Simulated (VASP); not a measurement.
# VASP 6.6.1 run: CaHN

INCAR

```
GGA = PE
IBRION = -1
NSW = 0
SIGMA = 0.02
LCHARG = .FALSE.
LWAVE = .FALSE.
NELM = 84
ISIF = 2
ISMEAR = -1
ENCUT = 520
EDIFF = 1E-7
NBANDS = 15
LREAL = .FALSE.
LASPH = .TRUE.
PREC = Accurate
```

KPOINTS

```
KPOINTS created by Atomic Simulation Environment
0
Gamma
5 5 5
0 0 0
```

POSCAR

```
Ca H  N
 1.0000000000000000
    -3.3978299999999999    3.3978299999999999    5.3459300000000001
     3.3978299999999999   -3.3978299999999999    5.3459300000000001
     3.2587100000000002    3.2587100000000002   -5.3459300000000001
 Ca  H   N
   1   1   1
Cartesian
  0.0000000000000000 -0.0000000000000000  0.5609024396572537
 -0.0000000000000002  0.0000000000000002  6.8389956840310324
 -0.0000000000000000  0.0000000000000000  4.8957515681717121
```

The recommended PBE PAW datasets give the neutral cell 16 valence electrons.

Command

```
mpirun -np 1 vasp_std
```

OSZICAR

```
N       E                     dE             d eps       ncg     rms          rms(c)
DAV:   1     0.660265330586E+02    0.66027E+02   -0.59523E+03  1002   0.762E+02
DAV:   2     0.261658616587E+01   -0.63410E+02   -0.56414E+02  1152   0.167E+02
DAV:   3    -0.917751914674E+01   -0.11794E+02   -0.11065E+02  1174   0.502E+01
DAV:   4    -0.100232998454E+02   -0.84578E+00   -0.84370E+00  1225   0.131E+01
DAV:   5    -0.100490874344E+02   -0.25788E-01   -0.25768E-01  1152   0.201E+00    0.120E+01
DAV:   6    -0.119712141746E+02   -0.19221E+01   -0.39450E+01  1440   0.195E+01    0.196E+01
DAV:   7    -0.620268571479E+01    0.57685E+01   -0.20469E+01  1368   0.116E+01    0.606E+00
DAV:   8    -0.620177456104E+01    0.91115E-03   -0.12093E+00  1168   0.493E+00    0.594E+00
DAV:   9    -0.578911834475E+01    0.41266E+00   -0.18042E-01  1288   0.153E+00    0.452E+00
DAV:  10    -0.524749903655E+01    0.54162E+00   -0.46297E-01  1252   0.304E+00    0.300E+00
...
DAV:  15    -0.498824201358E+01    0.45856E-02   -0.10460E-02  1407   0.406E-01    0.288E-01
DAV:  16    -0.498889209590E+01   -0.65008E-03   -0.10299E-03  1119   0.206E-01    0.342E-01
DAV:  17    -0.498817283900E+01    0.71926E-03   -0.65970E-04  1293   0.156E-01    0.936E-02
DAV:  18    -0.498828979505E+01   -0.11696E-03   -0.38066E-04  1284   0.898E-02    0.826E-02
DAV:  19    -0.498821045023E+01    0.79345E-04   -0.16846E-04  1260   0.704E-02    0.125E-02
DAV:  20    -0.498823602211E+01   -0.25572E-04   -0.24195E-05  1388   0.265E-02    0.436E-02
DAV:  21    -0.498822085478E+01    0.15167E-04   -0.63668E-06  1163   0.175E-02    0.151E-02
DAV:  22    -0.498821981596E+01    0.10388E-05   -0.31725E-06  1420   0.764E-03    0.513E-03
DAV:  23    -0.498821988259E+01   -0.66631E-07   -0.65899E-07  1191   0.454E-03
   1 F= -.49882199E+01 E0= -.49845482E+01  d E =-.734345E-02
```

Standard output (part)

```
POSCAR found type information on POSCAR CaH N
 POSCAR found :  3 types and       3 ions
 LDA part: xc-table for (Slater+PW92), standard interpolation
 POSCAR, INCAR and KPOINTS ok, starting setup
 WAVECAR not read
 entering main loop
```

It converged. Results: gap between bands v and c on the k mesh 0.01 eV; least direct gap on the k mesh 0.02 eV; pressure -3.3 GPa; largest force 2.88 eV/Å. Band v is the last that the valence electrons fill when counted band by band, and c is the next.

Find the fault in these files.

Cell typed in bohr. On sound settings PBE gives a gap of 2.24 eV on its mesh and a pressure of 2.4 GPa for the intended cell.

Cost: the VASP run behind this (3 atoms in its input) took 2.8 min of wall time on one MPI rank of Intel Xeon Platinum 8488C. The host was shared with other jobs, which can slow a run.
